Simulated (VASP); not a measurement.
# CdAu (P-6m2) in VASP: single point with PBEsol

Aim: the single point of CdAu with PBEsol.

Program: VASP 6.6.1. These are calculated values, not measurements. Logs are shortened: lines on timing, memory, paths and dates and some standing lists are left out, and cuts for length are marked.

**1. The structure**

The structure is hexagonal, space group P-6m2 (No. 187). Conventional cell: a = 3.090 Å, b = 3.090 Å, c = 4.601 Å, α = 90.00°, β = 90.00°, γ = 120.00°. Around Cd (site symmetry -6m2) lie 6 Au at 2.91 Å and 6 Cd at 3.09 Å. Around Au (site symmetry -6m2) lie 6 Cd at 2.91 Å and 6 Au at 3.09 Å.

The cell comes from a database or a generator and needn't be the stable form of this composition.

**2. Single point, PBEsol**

The input, INCAR:

```
SYSTEM = CdAu
PREC     = Accurate       ! precision mode
ENCUT    = 520            ! plane-wave cutoff, eV
EDIFF    = 1E-6           ! SCF threshold, eV
ISMEAR   = 1              ! smearing method
SIGMA    = 0.1            ! smearing width, eV
LREAL    = .False.        ! projectors in reciprocal space
LASPH    = .True.         ! aspherical terms in the spheres
NELM     = 60             ! most SCF steps
ALGO     = Normal         ! electronic algorithm
ISIF     = 2              ! what is computed and relaxed
LWAVE    = .False.        ! write WAVECAR
LCHARG   = .False.        ! write CHGCAR
GGA      = PS             ! functional
NBANDS   = 18             ! bands
```

The input, KPOINTS:

```
Automatic mesh
0
Gamma
  7 7 4
  0 0 0
```

The input, POSCAR:

```
CdAu
1.0
    3.0903320000      0.0000000000      0.0000000000
   -1.5451660000      2.6763060000      0.0000000000
    0.0000000000      0.0000000000      4.6012820000
Cd Au
1 1
Direct
    0.0000000000      0.0000000000      0.0000000000
    0.3333333333      0.6666666667      0.5000000000
```

Potentials or basis: VASP PAW PBE potentials, release 64 (Cd, Au).

Run with:

```sh
$ cat potpaw_PBE.64/Cd/POTCAR potpaw_PBE.64/Au/POTCAR > POTCAR
$ mpirun -np 1 vasp_std > vasp.out
```

OUTCAR:

```text
SYSTEM = CdAu
   PREC = Accurate
   ENCUT = 520
   EDIFF = 1E-6
   ISMEAR = 1
   LREAL = .False.
   LASPH = .True.
   NELM = 60
   ISIF = 2
   GGA = PS

 ion  position               nearest neighbor table
   1  0.000  0.000  0.000-   2 2.91   2 2.91   2 2.91   2 2.91   2 2.91   2 2.91
   2  0.333  0.667  0.500-   1 2.91   1 2.91   1 2.91   1 2.91   1 2.91   1 2.91

  LATTYP: Found a hexagonal cell.
 ALAT       =     3.0903320000
 C/A-ratio  =     1.4889280504

  Lattice vectors:

 A1 = (   3.0903320000,   0.0000000000,   0.0000000000)
 A2 = (  -1.5451660000,   2.6763060000,   0.0000000000)
 A3 = (   0.0000000000,   0.0000000000,   4.6012820000)

Analysis of symmetry for initial positions (statically):
=====================================================================
 Subroutine PRICEL returns:
 Original cell was already a primitive cell.

 Routine SETGRP: Setting up the symmetry group for a
 hexagonal supercell.

 Subroutine GETGRP returns: Found 12 space group operations
 (whereof 12 operations were pure point group operations)
 out of a pool of 24 trial point group operations.

The static configuration has the point symmetry D_3h.

Analysis of symmetry for dynamics (positions and initial velocities):
=====================================================================
 Subroutine PRICEL returns:
 Original cell was already a primitive cell.

 Routine SETGRP: Setting up the symmetry group for a
 hexagonal supercell.

 Subroutine GETGRP returns: Found 12 space group operations
 (whereof 12 operations were pure point group operations)
 out of a pool of 24 trial point group operations.

The dynamic configuration has the point symmetry D_3h.

 Subroutine INISYM returns: Found 12 space group operations
 (whereof 12 operations are pure point group operations),
 and found     1 'primitive' translations

----------------------------------------------------------------------------------------

                                     Primitive cell

  volume of cell :      38.0557

  direct lattice vectors                    reciprocal lattice vectors
     3.090332000  0.000000000  0.000000000     0.323589828  0.186824676  0.000000000
    -1.545166000  2.676306000  0.000000000     0.000000000  0.373649351  0.000000000
     0.000000000  0.000000000  4.601282000     0.000000000  0.000000000  0.217330735

  length of vectors
     3.090332000  3.090331984  4.601282000     0.373649349  0.373649351  0.217330735

  position of ions in fractional coordinates (direct lattice)
     0.000000000  0.000000000  0.000000000
     0.333333333  0.666666667  0.500000000

  ion indices of the primitive-cell ions
   primitive index   ion index
                 1           1
                 2           2

----------------------------------------------------------------------------------------

 KPOINTS: Automatic mesh

Automatic generation of k-mesh.
 Grid dimensions read from file:
 generate k-points for:    7    7    4

 Generating k-lattice:

  Cartesian coordinates                     Fractional coordinates (reciprocal lattice)
     0.046227118  0.026689239  0.000000000     0.142857143  0.000000000  0.000000000
     0.000000000  0.053378479  0.000000000     0.000000000  0.142857143  0.000000000
     0.000000000  0.000000000  0.054332684     0.000000000  0.000000000  0.250000000

  Length of vectors
     0.053378478  0.053378479  0.054332684

  Shift w.r.t. Gamma in fractional coordinates (k-lattice)
     0.000000000  0.000000000  0.000000000

 Subroutine IBZKPT returns following result:
 ===========================================

 Found     24 irreducible k-points:

 Following reciprocal coordinates:
            Coordinates               Weight
  0.000000  0.000000  0.000000      1.000000
  0.142857  0.000000  0.000000      6.000000
  0.285714  0.000000  0.000000      6.000000
  0.428571 -0.000000  0.000000      6.000000
  0.142857  0.142857  0.000000      6.000000
  0.285714  0.142857  0.000000     12.000000
[... 16 lines left out ...]
  0.428571  0.142857  0.500000      6.000000
  0.285714  0.285714  0.500000      6.000000
   k-points           NKPTS =     24   k-points in BZ     NKDIM =     24   number of bands    NBANDS=     18
   number of dos      NEDOS =    301   number of ions     NIONS =      2
   total plane-waves  NPLWV =  20736
   dimension x,y,z NGX =    24 NGY =   24 NGZ =   36
   dimension x,y,z NGXF=    48 NGYF=   48 NGZF=   72
   ions per type =               1   1
   NGX,Y,Z   is equivalent  to a cutoff of  12.91, 12.91, 13.01 a.u.
   NGXF,Y,Z  is equivalent  to a cutoff of  25.82, 25.82, 26.01 a.u.
 SYSTEM =  CdAu
   PREC   = accura    normal or accurate (medium, high low for compatibility)
   ISTART =      0    job   : 0-new  1-cont  2-samecut
   ICHARG =      2    charge: 1-file 2-atom 10-const
   ISPIN  =      1    spin polarized calculation?
   LNONCOLLINEAR =      F non collinear calculations
   LSORBIT =      F    spin-orbit coupling
   LASPH  =      T    aspherical Exc in radial PAW
   ENCUT  =  520.0 eV  38.22 Ry    6.18 a.u.   5.75  5.75  8.56*2*pi/ulx,y,z
   NELM   =     60;   NELMIN=  2; NELMDL= -5     # of ELM steps
   EDIFF  = 0.1E-05   stopping-criterion for ELM
   LREAL  =      F    real-space projection
   EDIFFG = 0.1E-04   stopping-criterion for IOM
   NSW    =      0    number of steps for IOM
   IBRION =     -1    ionic relax: 0-MD 1-quasi-New 2-CG
   NFREE  =      0    steps in history (QN), initial steepest desc. (CG)
   ISIF   =      2    stress and relaxation
   ISYM   =      2    0-nonsym 1-usesym 2-fastsym
   POTIM  = 0.5000    time-step for ionic-motion
   TEBEG  =    0.0;   TEEND  =   0.0 temperature during run
   PSTRESS=    0.0 pullay stress
   NELECT =      23.0000    total number of electrons
   NUPDOWN=      -1.0000    fix difference up-down
   EMIN   =  10.00;   EMAX   =-10.00  energy-range for DOS
   EFERMI =   0.00;   METHOD = LEGACY
   ISMEAR =     1;   SIGMA  =   0.10  broadening in eV -4-tet -1-fermi 0-gaus
   EFERMI_NEDOS =   21; number of points for ismear=-14 and -15
   IALGO  =     38    algorithm
   IMIX   =      4    mixing-type and parameters
     AMIX     =   0.40;   BMIX     =  1.00
     AMIX_MAG =   1.60;   BMIX_MAG =  1.00
  volume/ion in A,a.u.               =      19.03       128.41
  Fermi-wavevector in a.u.,A,eV,Ry     =   1.384132  2.615630 26.066334  1.915822
  Thomas-Fermi vector in A             =   2.508665
   LORBIT       =      0    0 simple, 1 ext, 2 COOP (PROOUT), +10 PAW based schemes
   GGA     = PS    functional components
   LHFCALC =     F    Hartree Fock is set to
   AEXX    =    0.0000 exact exchange contribution
   IVDW    =     0    specifies the selected vdW correction
   LEPSILON=     F    determine dielectric tensor
   LRPA    =     F    only Hartree local field effects (RPA)
 non-spin polarized calculation
 Methfessel and Paxton  Order N= 1 SIGMA  =   0.10
  energy-cutoff  :      520.00
  volume of cell :       38.06
 maximum number of plane-waves:      1037
 NGX is ok and might be reduce to    24
   NGX = 11   NGY = 11   NGZ = 17

 number of electron      23.0000000 magnetization

 Free energy of the ion-electron system (eV)
  ---------------------------------------------------
  ext. energy  EPLUGINS =         0.00000000
  ---------------------------------------------------
  free energy    TOTEN  =        -5.34759940 eV

  energy without entropy =       -5.34714410  energy(sigma->0) =       -5.34744763

 E-fermi :   5.7757     XC(G=0): -12.0653

 val. band max:        5.7552428424   @ k =   0.1429   0.0000   0.0000
 cond. band min:       5.9851619558   @ k =   0.4286  -0.0000   0.2500
 fundamental gap:      0.2299191133
 Fermi energy:         5.7756920095

 k-point     1 :       0.0000    0.0000    0.0000
  band No.  band energies     occupation
      1      -3.7421      2.00000
      2      -3.7081      2.00000
      3      -3.2405      2.00000
      4      -3.2405      2.00000
      5      -2.7869      2.00000
      6      -2.7869      2.00000
[... 10 lines left out ...]
     17      21.3686      0.00000
     18      22.0287      0.00000

 k-point     2 :       0.1429    0.0000    0.0000
  band No.  band energies     occupation
      1      -3.6038      2.00000
      2      -3.4182      2.00000
      3      -3.1131      2.00000
      4      -3.0916      2.00000
      5      -2.9313      2.00000
      6      -2.8307      2.00000
[... 10 lines left out ...]
     17      21.6630      0.00000
     18      22.0701      0.00000

 k-point     3 :       0.2857    0.0000    0.0000
  band No.  band energies     occupation
      1      -3.6823      2.00000
      2      -3.2569      2.00000
      3      -3.2445      2.00000
      4      -2.9277      2.00000
      5      -2.7396      2.00000
      6      -1.7036      2.00000
[... 10 lines left out ...]
     17      18.3658      0.00000
     18      19.1253      0.00000

 k-point     4 :       0.4286   -0.0000    0.0000
  band No.  band energies     occupation
      1      -3.8638      2.00000
      2      -3.4836      2.00000
      3      -3.0707      2.00000
      4      -3.0041      2.00000
      5      -2.4371      2.00000
      6      -0.2775      2.00000
[... 10 lines left out ...]
     17      15.5059      0.00000
     18      19.0983      0.00000

 k-point     5 :       0.1429    0.1429    0.0000
  band No.  band energies     occupation
      1      -3.4506      2.00000
      2      -3.4134      2.00000
      3      -3.1418      2.00000
      4      -3.0040      2.00000
      5      -2.9208      2.00000
      6      -2.0678      2.00000
[... 10 lines left out ...]
     17      20.3301      0.00000
     18      20.7948      0.00000

 k-point     6 :       0.2857    0.1429    0.0000
  band No.  band energies     occupation
      1      -3.6259      2.00000
      2      -3.3883      2.00000
      3      -3.1608      2.00000
      4      -3.0394      2.00000
      5      -2.7371      2.00000
      6      -0.3910      2.00000
[... 10 lines left out ...]
     17      16.9481      0.00000
     18      18.9138      0.00000

 k-point     7 :       0.4286    0.1429    0.0000
  band No.  band energies     occupation
      1      -3.7169      2.00000
      2      -3.4958      2.00000
      3      -3.0899      2.00000
      4      -3.0376      2.00000
      5      -2.6152      2.00000
      6       0.2392      2.00000
[... 10 lines left out ...]
     17      14.9314      0.00000
     18      18.3638      0.00000

 k-point     8 :       0.2857    0.2857    0.0000
  band No.  band energies     occupation
      1      -3.4530      2.00000
      2      -3.3837      2.00000
      3      -3.1830      2.00000
      4      -3.1139      2.00000
      5      -2.9074      2.00000
      6       0.8375      2.00000
[... 10 lines left out ...]
     17      15.3454      0.00000
     18      15.5161      0.00000
[... 229 lines left out ...]
     17      17.6786      0.00000
     18      18.2109      0.00000

 k-point    20 :       0.4286   -0.0000    0.5000
  band No.  band energies     occupation
      1      -3.7827      2.00000
      2      -3.6991      2.00000
      3      -2.9950      2.00000
      4      -2.8865      2.00000
      5      -2.4444      2.00000
      6      -0.0360      2.00000
[... 10 lines left out ...]
     17      17.9224      0.00000
     18      18.3521      0.00000

 k-point    21 :       0.1429    0.1429    0.5000
  band No.  band energies     occupation
      1      -3.4232      2.00000
      2      -3.3564      2.00000
      3      -3.2958      2.00000
      4      -2.8774      2.00000
      5      -2.8676      2.00000
      6      -0.6720      2.00000
[... 10 lines left out ...]
     17      17.2478      0.00000
     18      17.9082      0.00000

 k-point    22 :       0.2857    0.1429    0.5000
  band No.  band energies     occupation
      1      -3.5766      2.00000
      2      -3.5562      2.00000
      3      -3.0645      2.00000
      4      -2.9612      2.00000
      5      -2.6873      2.00000
      6       0.0317      2.00000
[... 10 lines left out ...]
     17      18.4655      0.00000
     18      18.7713      0.00000

 k-point    23 :       0.4286    0.1429    0.5000
  band No.  band energies     occupation
      1      -3.6557      2.00000
      2      -3.6270      2.00000
      3      -3.0065      2.00000
      4      -2.9858      2.00000
      5      -2.5783      2.00000
      6       0.2692      2.00000
[... 10 lines left out ...]
     17      19.0825      0.00000
     18      19.7177      0.00000

 k-point    24 :       0.2857    0.2857    0.5000
  band No.  band energies     occupation
      1      -3.5281      2.00000
      2      -3.2869      2.00000
      3      -3.1740      2.00000
      4      -3.0447      2.00000
      5      -2.8586      2.00000
      6       0.5158      2.00000
[... 10 lines left out ...]
     17      19.7708      0.00000
     18      20.5690      0.00000

------------------------ aborting loop because EDIFF is reached ----------------------------------------

  FORCE on cell =-STRESS in cart. coord.  units (eV):
  Direction    XX          YY          ZZ          XY          YZ          ZX
  --------------------------------------------------------------------------------------
  -------------------------------------------------------------------------------------
  Total       -0.5800541     -0.5800541     -1.1846791      0.0000000      0.0000000      0.0000000
  in kB      -24.4207683    -24.4207679    -49.8759921      0.0000000      0.0000000      0.0000000
  external PRESSURE =     -32.9058428 kB  Pullay stress =       0.0000000 kB

 VOLUME and BASIS-vectors are now :
 -----------------------------------------------------------------------------
  energy-cutoff  :      520.00
  volume of cell :       38.06
      direct lattice vectors                 reciprocal lattice vectors
     3.090332000  0.000000000  0.000000000     0.323589828  0.186824676  0.000000000
    -1.545166000  2.676306000  0.000000000     0.000000000  0.373649351  0.000000000
     0.000000000  0.000000000  4.601282000     0.000000000  0.000000000  0.217330735

 POSITION                                       TOTAL-FORCE (eV/Angst)
 -----------------------------------------------------------------------------------
      0.00000      0.00000      0.00000        -0.000000      0.000000      0.000000
     -0.00000      1.78420      2.30064         0.000000     -0.000000      0.000000
 -----------------------------------------------------------------------------------
    total drift:                               -0.000000     -0.000000     -0.000000

  FREE ENERGIE OF THE ION-ELECTRON SYSTEM (eV)
  ---------------------------------------------------
  free  energy   TOTEN  =        -5.3475993955 eV

  energy  without entropy=       -5.3471441032  energy(sigma->0) =       -5.34744763
```

It took 5.6 s on 1 thread of Intel Xeon 6975P-C (Granite Rapids), shared host; peak memory 0.15 GiB.

What came out:

| Item | Value |
| --- | --- |
| Free energy | -5.3476 eV |
| Pressure | -3.3 GPa |
| Band gap on the k mesh | none (metal or under the smearing width) |

Stress tensor (GPa, compression positive):
```
-2.44  0.00  0.00
 0.00 -2.44  0.00
 0.00  0.00 -4.99
```

Caveat: the PAW data sets were made with another functional, which shifts forces and pressure a little. Spin-orbit coupling is left out, which matters for the levels of Au.
